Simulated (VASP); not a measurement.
# NaSr2OsO6 (Fm-3m) in VASP: single point with PBEsol

Aim: the single point of NaSr2OsO6 with PBEsol.

Everything below comes from runs of VASP 6.6.1. Logs are shortened: lines on timing, memory, paths and dates and some standing lists are left out, and cuts for length are marked.

## (1) The cell of the first run

The structure is cubic, space group Fm-3m (No. 225). The conventional cell has a = 8.186 Å, b = 8.186 Å, c = 8.186 Å, α = 90.00°, β = 90.00°, γ = 90.00°. Na (site symmetry m-3m) has 6 O at 2.20 Å within 2.9 Å. Sr (site symmetry -43m) has 12 O at 2.90 Å and 4 Os at 3.54 Å and 4 Na at 3.54 Å within 3.8 Å. Within 2.5 Å of Os (site symmetry m-3m) lie 6 O at 1.90 Å. Within 2.5 Å of O (site symmetry 4mm) lie 1 Os at 1.90 Å and 1 Na at 2.20 Å.

## (2) Single point, PBEsol

INCAR

```
SYSTEM = NaSr2OsO6
PREC = Accurate
ENCUT = 520
EDIFF = 1E-6
ISMEAR = 1
SIGMA = 0.1
LREAL = .False.
LASPH = .True.
NELM = 60
ALGO = Normal
ISIF = 2
LWAVE = .False.
LCHARG = .False.
GGA = PS
NBANDS = 46
```

KPOINTS

```
Automatic mesh
0
Gamma
  6 6 6
  0 0 0
```

POSCAR

```
NaSr2OsO6
1.0
    0.0000000000      4.0928801700      4.0928801700
    4.0928801700      0.0000000000      4.0928801700
    4.0928801700      4.0928801700      0.0000000000
Na Sr Os O
1 2 1 6
Direct
    0.5000000000      0.5000000000      0.5000000000
    0.2499999994      0.2499999994      0.2499999994
    0.7499999994      0.7499999994      0.7499999994
    0.0000000000      0.0000000000      0.0000000000
    0.7682210007      0.2317789993      0.2317789993
    0.2317790005      0.7682209995      0.7682209995
    0.2317789993      0.7682210007      0.2317789993
    0.7682209995      0.2317790005      0.7682209995
    0.2317789993      0.2317789993      0.7682210007
    0.7682209995      0.7682209995      0.2317790005
```

Potentials or basis: VASP PAW PBE potentials, release 64 (Na_pv, Sr_sv, Os, O).

Command:

```console
> cat potpaw_PBE.64/Na_pv/POTCAR potpaw_PBE.64/Sr_sv/POTCAR potpaw_PBE.64/Os/POTCAR potpaw_PBE.64/O/POTCAR > POTCAR
> mpirun -np 1 vasp_std > vasp.out
```

OUTCAR:

```text
SYSTEM = NaSr2OsO6
   PREC = Accurate
   ENCUT = 520
   EDIFF = 1E-6
   ISMEAR = 1
   LREAL = .False.
   LASPH = .True.
   NELM = 60
   ISIF = 2
   GGA = PS

 ion  position               nearest neighbor table
   1  0.500  0.500  0.500-   6 2.20   8 2.20  10 2.20   5 2.20   9 2.20   7 2.20   3 3.54   2 3.54
                             2 3.54   2 3.54   3 3.54   3 3.54   3 3.54   2 3.54
   2  0.250  0.250  0.250-   5 2.90   7 2.90   9 2.90  10 2.90   6 2.90   8 2.90   8 2.90  10 2.90
                             6 2.90   7 2.90   5 2.90   9 2.90   4 3.54   1 3.54   1 3.54   1 3.54
   3  0.750  0.750  0.750-  10 2.90   8 2.90   6 2.90   5 2.90   7 2.90   9 2.90   5 2.90   7 2.90
                             9 2.90   6 2.90   8 2.90  10 2.90   1 3.54   4 3.54   4 3.54   4 3.54
   4  0.000  0.000  0.000-   5 1.90   7 1.90   9 1.90   8 1.90   6 1.90  10 1.90   2 3.54   3 3.54
                             3 3.54   3 3.54   2 3.54   2 3.54   2 3.54   3 3.54
   5  0.768  0.232  0.232-   4 1.90   1 2.20   2 2.90   3 2.90   3 2.90   2 2.90
   6  0.232  0.768  0.768-   4 1.90   1 2.20   3 2.90   2 2.90   2 2.90   3 2.90
   7  0.232  0.768  0.232-   4 1.90   1 2.20   2 2.90   3 2.90   3 2.90   2 2.90
   8  0.768  0.232  0.768-   4 1.90   1 2.20   3 2.90   2 2.90   2 2.90   3 2.90
   9  0.232  0.232  0.768-   4 1.90   1 2.20   2 2.90   3 2.90   3 2.90   2 2.90
  10  0.768  0.768  0.232-   4 1.90   1 2.20   3 2.90   2 2.90   2 2.90   3 2.90

  LATTYP: Found a face centered cubic cell.
 ALAT       =     8.1857603400

  Lattice vectors:

 A1 = (   0.0000000000,   4.0928801700,   4.0928801700)
 A2 = (   4.0928801700,   0.0000000000,   4.0928801700)
 A3 = (   4.0928801700,   4.0928801700,   0.0000000000)

Analysis of symmetry for initial positions (statically):
=====================================================================
 Subroutine PRICEL returns:
 Original cell was already a primitive cell.

 Routine SETGRP: Setting up the symmetry group for a
 face centered cubic supercell.

 Subroutine GETGRP returns: Found 48 space group operations
 (whereof 48 operations were pure point group operations)
 out of a pool of 48 trial point group operations.

The static configuration has the point symmetry O_h .

Analysis of symmetry for dynamics (positions and initial velocities):
=====================================================================
 Subroutine PRICEL returns:
 Original cell was already a primitive cell.

 Routine SETGRP: Setting up the symmetry group for a
 face centered cubic supercell.

 Subroutine GETGRP returns: Found 48 space group operations
 (whereof 48 operations were pure point group operations)
 out of a pool of 48 trial point group operations.

The dynamic configuration has the point symmetry O_h .

 Subroutine INISYM returns: Found 48 space group operations
 (whereof 48 operations are pure point group operations),
 and found     1 'primitive' translations

----------------------------------------------------------------------------------------

                                     Primitive cell

  volume of cell :     137.1251

  direct lattice vectors                    reciprocal lattice vectors
     0.000000000  4.092880170  4.092880170    -0.122163362  0.122163362  0.122163362
     4.092880170  0.000000000  4.092880170     0.122163362 -0.122163362  0.122163362
     4.092880170  4.092880170  0.000000000     0.122163362  0.122163362 -0.122163362

  length of vectors
     5.788206646  5.788206646  5.788206646     0.211593149  0.211593149  0.211593149

  position of ions in fractional coordinates (direct lattice)
     0.500000000  0.500000000  0.500000000
     0.249999999  0.249999999  0.249999999
     0.749999999  0.749999999  0.749999999
     0.000000000  0.000000000  0.000000000
     0.768221001  0.231778999  0.231778999
     0.231779000  0.768221000  0.768221000
     0.231778999  0.768221001  0.231778999
     0.768221000  0.231779000  0.768221000
     0.231778999  0.231778999  0.768221001
     0.768221000  0.768221000  0.231779000

  ion indices of the primitive-cell ions
   primitive index   ion index
                 1           1
                 2           2
                 3           3
                 4           4
                 5           5
                 6           6
                 7           7
                 8           8
                 9           9
                10          10

----------------------------------------------------------------------------------------

 KPOINTS: Automatic mesh

Automatic generation of k-mesh.
 Grid dimensions read from file:
 generate k-points for:    6    6    6

 Generating k-lattice:

  Cartesian coordinates                     Fractional coordinates (reciprocal lattice)
    -0.020360560  0.020360560  0.020360560     0.166666667  0.000000000  0.000000000
     0.020360560 -0.020360560  0.020360560     0.000000000  0.166666667  0.000000000
     0.020360560  0.020360560 -0.020360560     0.000000000  0.000000000  0.166666667

  Length of vectors
     0.035265525  0.035265525  0.035265525

  Shift w.r.t. Gamma in fractional coordinates (k-lattice)
     0.000000000  0.000000000  0.000000000

 Subroutine IBZKPT returns following result:
 ===========================================

 Found     16 irreducible k-points:

 Following reciprocal coordinates:
            Coordinates               Weight
  0.000000  0.000000  0.000000      1.000000
  0.166667  0.000000  0.000000      8.000000
  0.333333  0.000000  0.000000      8.000000
  0.500000  0.000000  0.000000      4.000000
  0.166667  0.166667  0.000000      6.000000
  0.333333  0.166667  0.000000     24.000000
[... 8 lines left out ...]
 -0.333333  0.333333  0.166667     24.000000
 -0.333333  0.500000  0.166667     12.000000
   k-points           NKPTS =     16   k-points in BZ     NKDIM =     16   number of bands    NBANDS=     46
   number of dos      NEDOS =    301   number of ions     NIONS =     10
   total plane-waves  NPLWV = 110592
   dimension x,y,z NGX =    48 NGY =   48 NGZ =   48
   dimension x,y,z NGXF=    96 NGYF=   96 NGZF=   96
   ions per type =               1   2   1   6
   NGX,Y,Z   is equivalent  to a cutoff of  13.79, 13.79, 13.79 a.u.
   NGXF,Y,Z  is equivalent  to a cutoff of  27.57, 27.57, 27.57 a.u.
 SYSTEM =  NaSr2OsO6
   PREC   = accura    normal or accurate (medium, high low for compatibility)
   ISTART =      0    job   : 0-new  1-cont  2-samecut
   ICHARG =      2    charge: 1-file 2-atom 10-const
   ISPIN  =      1    spin polarized calculation?
   LNONCOLLINEAR =      F non collinear calculations
   LSORBIT =      F    spin-orbit coupling
   LASPH  =      T    aspherical Exc in radial PAW
   ENCUT  =  520.0 eV  38.22 Ry    6.18 a.u.  10.76 10.76 10.76*2*pi/ulx,y,z
   NELM   =     60;   NELMIN=  2; NELMDL= -5     # of ELM steps
   EDIFF  = 0.1E-05   stopping-criterion for ELM
   LREAL  =      F    real-space projection
   EDIFFG = 0.1E-04   stopping-criterion for IOM
   NSW    =      0    number of steps for IOM
   IBRION =     -1    ionic relax: 0-MD 1-quasi-New 2-CG
   NFREE  =      0    steps in history (QN), initial steepest desc. (CG)
   ISIF   =      2    stress and relaxation
   ISYM   =      2    0-nonsym 1-usesym 2-fastsym
   POTIM  = 0.5000    time-step for ionic-motion
   TEBEG  =    0.0;   TEEND  =   0.0 temperature during run
   PSTRESS=    0.0 pullay stress
   NELECT =      71.0000    total number of electrons
   NUPDOWN=      -1.0000    fix difference up-down
   EMIN   =  10.00;   EMAX   =-10.00  energy-range for DOS
   EFERMI =   0.00;   METHOD = LEGACY
   ISMEAR =     1;   SIGMA  =   0.10  broadening in eV -4-tet -1-fermi 0-gaus
   EFERMI_NEDOS =   21; number of points for ismear=-14 and -15
   IALGO  =     38    algorithm
   IMIX   =      4    mixing-type and parameters
     AMIX     =   0.40;   BMIX     =  1.00
     AMIX_MAG =   1.60;   BMIX_MAG =  1.00
  volume/ion in A,a.u.               =      13.71        92.54
  Fermi-wavevector in a.u.,A,eV,Ry     =   1.314585  2.484205 23.512677  1.728133
  Thomas-Fermi vector in A             =   2.444827
   LORBIT       =      0    0 simple, 1 ext, 2 COOP (PROOUT), +10 PAW based schemes
   GGA     = PS    functional components
   LHFCALC =     F    Hartree Fock is set to
   AEXX    =    0.0000 exact exchange contribution
   IVDW    =     0    specifies the selected vdW correction
   LEPSILON=     F    determine dielectric tensor
   LRPA    =     F    only Hartree local field effects (RPA)
 non-spin polarized calculation
 Methfessel and Paxton  Order N= 1 SIGMA  =   0.10
  energy-cutoff  :      520.00
  volume of cell :      137.13
 maximum number of plane-waves:      3717
 NGX is ok and might be reduce to    48
   NGX = 21   NGY = 21   NGZ = 21

 number of electron      70.9999991 magnetization

 Free energy of the ion-electron system (eV)
  ---------------------------------------------------
  ext. energy  EPLUGINS =         0.00000000
  ---------------------------------------------------
  free energy    TOTEN  =       -67.99685510 eV

  energy without entropy =      -67.99434196  energy(sigma->0) =      -67.99601738

 E-fermi :   3.1862     XC(G=0): -10.5685

 val. band max:        3.1603347105   @ k =   0.5000   0.3333   0.1667
 cond. band min:       3.1899921917   @ k =   0.1667   0.0000   0.0000
 fundamental gap:      0.0296574812
 Fermi energy:         3.1861679966

 k-point     1 :       0.0000    0.0000    0.0000
  band No.  band energies     occupation
      1     -31.3628      2.00000
      2     -31.3326      2.00000
      3     -18.0022      2.00000
      4     -18.0022      2.00000
      5     -18.0022      2.00000
      6     -15.6851      2.00000
[... 38 lines left out ...]
     45       8.8695      0.00000
     46       8.8701      0.00000

 k-point     2 :       0.1667    0.0000    0.0000
  band No.  band energies     occupation
      1     -31.3606      2.00000
      2     -31.3345      2.00000
      3     -18.0070      2.00000
      4     -18.0037      2.00000
      5     -18.0037      2.00000
      6     -15.6777      2.00000
[... 38 lines left out ...]
     45       9.0086      0.00000
     46       9.0089      0.00000

 k-point     3 :       0.3333    0.0000    0.0000
  band No.  band energies     occupation
      1     -31.3547      2.00000
      2     -31.3397      2.00000
      3     -18.0170      2.00000
      4     -18.0067      2.00000
      5     -18.0067      2.00000
      6     -15.6488      2.00000
[... 38 lines left out ...]
     45       9.2548      0.00000
     46       9.2549      0.00000

 k-point     4 :       0.5000    0.0000    0.0000
  band No.  band energies     occupation
      1     -31.3471      2.00000
      2     -31.3469      2.00000
      3     -18.0222      2.00000
      4     -18.0082      2.00000
      5     -18.0082      2.00000
      6     -15.6249      2.00000
[... 528 lines left out ...]
     45       9.5406      0.00000
     46       9.6055      0.00000

 k-point    15 :      -0.3333    0.3333    0.1667
  band No.  band energies     occupation
      1     -31.3469      2.00000
      2     -31.3468      2.00000
      3     -18.0162      2.00000
      4     -18.0064      2.00000
      5     -18.0055      2.00000
      6     -15.6839      2.00000
[... 38 lines left out ...]
     45       9.3481      0.00000
     46       9.7469      0.00000

 k-point    16 :      -0.3333    0.5000    0.1667
  band No.  band energies     occupation
      1     -31.3492      2.00000
      2     -31.3443      2.00000
      3     -18.0130      2.00000
      4     -18.0053      2.00000
      5     -18.0038      2.00000
      6     -15.7254      2.00000
[... 38 lines left out ...]
     45       9.5442      0.00000
     46      10.0053      0.00000

------------------------ aborting loop because EDIFF is reached ----------------------------------------

  FORCE on cell =-STRESS in cart. coord.  units (eV):
  Direction    XX          YY          ZZ          XY          YZ          ZX
  --------------------------------------------------------------------------------------
  -------------------------------------------------------------------------------------
  Total       -4.3220327     -4.3220327     -4.3220327      0.0000000      0.0000000      0.0000000
  in kB      -50.4988566    -50.4988566    -50.4988566      0.0000000      0.0000000      0.0000000
  external PRESSURE =     -50.4988566 kB  Pullay stress =       0.0000000 kB

 VOLUME and BASIS-vectors are now :
 -----------------------------------------------------------------------------
  energy-cutoff  :      520.00
  volume of cell :      137.13
      direct lattice vectors                 reciprocal lattice vectors
     0.000000000  4.092880170  4.092880170    -0.122163362  0.122163362  0.122163362
     4.092880170  0.000000000  4.092880170     0.122163362 -0.122163362  0.122163362
     4.092880170  4.092880170  0.000000000     0.122163362  0.122163362 -0.122163362

 POSITION                                       TOTAL-FORCE (eV/Angst)
 -----------------------------------------------------------------------------------
      4.09288      4.09288      4.09288         0.000000      0.000000      0.000000
      2.04644      2.04644      2.04644        -0.000000     -0.000000      0.000000
      6.13932      6.13932      6.13932         0.000000      0.000000      0.000000
      0.00000      0.00000      0.00000         0.000000      0.000000      0.000000
      1.89729      4.09288      4.09288        -0.334341      0.000000      0.000000
      6.28847      4.09288      4.09288         0.334341      0.000000      0.000000
      4.09288      1.89729      4.09288         0.000000     -0.334341      0.000000
      4.09288      6.28847      4.09288         0.000000      0.334341      0.000000
      4.09288      4.09288      1.89729         0.000000      0.000000     -0.334341
      4.09288      4.09288      6.28847         0.000000      0.000000      0.334341
 -----------------------------------------------------------------------------------
    total drift:                                0.000015      0.000015      0.000015

  FREE ENERGIE OF THE ION-ELECTRON SYSTEM (eV)
  ---------------------------------------------------
  free  energy   TOTEN  =       -67.9968550972 eV

  energy  without entropy=      -67.9943419592  energy(sigma->0) =      -67.99601738
```

Run time: 1.8 min. Hardware: 1 thread of Intel Xeon Platinum 8375C at 2.90GHz (Ice Lake), shared host; peak memory 0.37 GiB.

What came out:

```yaml
Free_energy: -67.9969 eV
Pressure: -5.0 GPa
Largest_force: 0.334 eV/Å
Band_gap_on_the_k_mesh: zero (an odd number of electrons rules out a gap without spin polarisation)
```

Forces on the atoms (eV/Å):
```
Na   0.000  0.000  0.000
Sr   0.000  0.000  0.000
Sr   0.000  0.000  0.000
Os   0.000  0.000  0.000
O   -0.334  0.000  0.000
O    0.334  0.000  0.000
O    0.000 -0.334  0.000
O    0.000  0.334  0.000
O    0.000  0.000 -0.334
O    0.000  0.000  0.334
```

Levels at points of the mesh, in eV from the Fermi level:
| k point | band 31 | band 32 | band 33 | band 34 | band 35 | band 36 | band 37 | band 38 | band 39 | band 40 |
| --- | --- | --- | --- | --- | --- | --- | --- | --- | --- | --- |
| (0.00, 0.00, 0.00) | -1.82 | -1.82 | -1.32 | -1.32 | -1.32 | -0.03 | -0.03 | -0.03 | 3.67 | 3.83 |
| (0.50, 0.00, 0.00) | -1.99 | -1.99 | -1.88 | -1.88 | -1.61 | 0.04 | 0.29 | 0.29 | 5.15 | 5.15 |
| (0.50, 0.50, 0.00) | -2.26 | -2.26 | -2.06 | -2.06 | -1.39 | -0.42 | 0.71 | 0.71 | 4.24 | 5.31 |

Caveat: the cell stands under tension; the PAW data sets were made with another functional, which shifts forces and pressure a little; spin-orbit coupling is left out, which moves the levels of the heavy elements; an odd number of electrons without spin polarisation forces a metal; a magnetic or distorted state may lie lower.
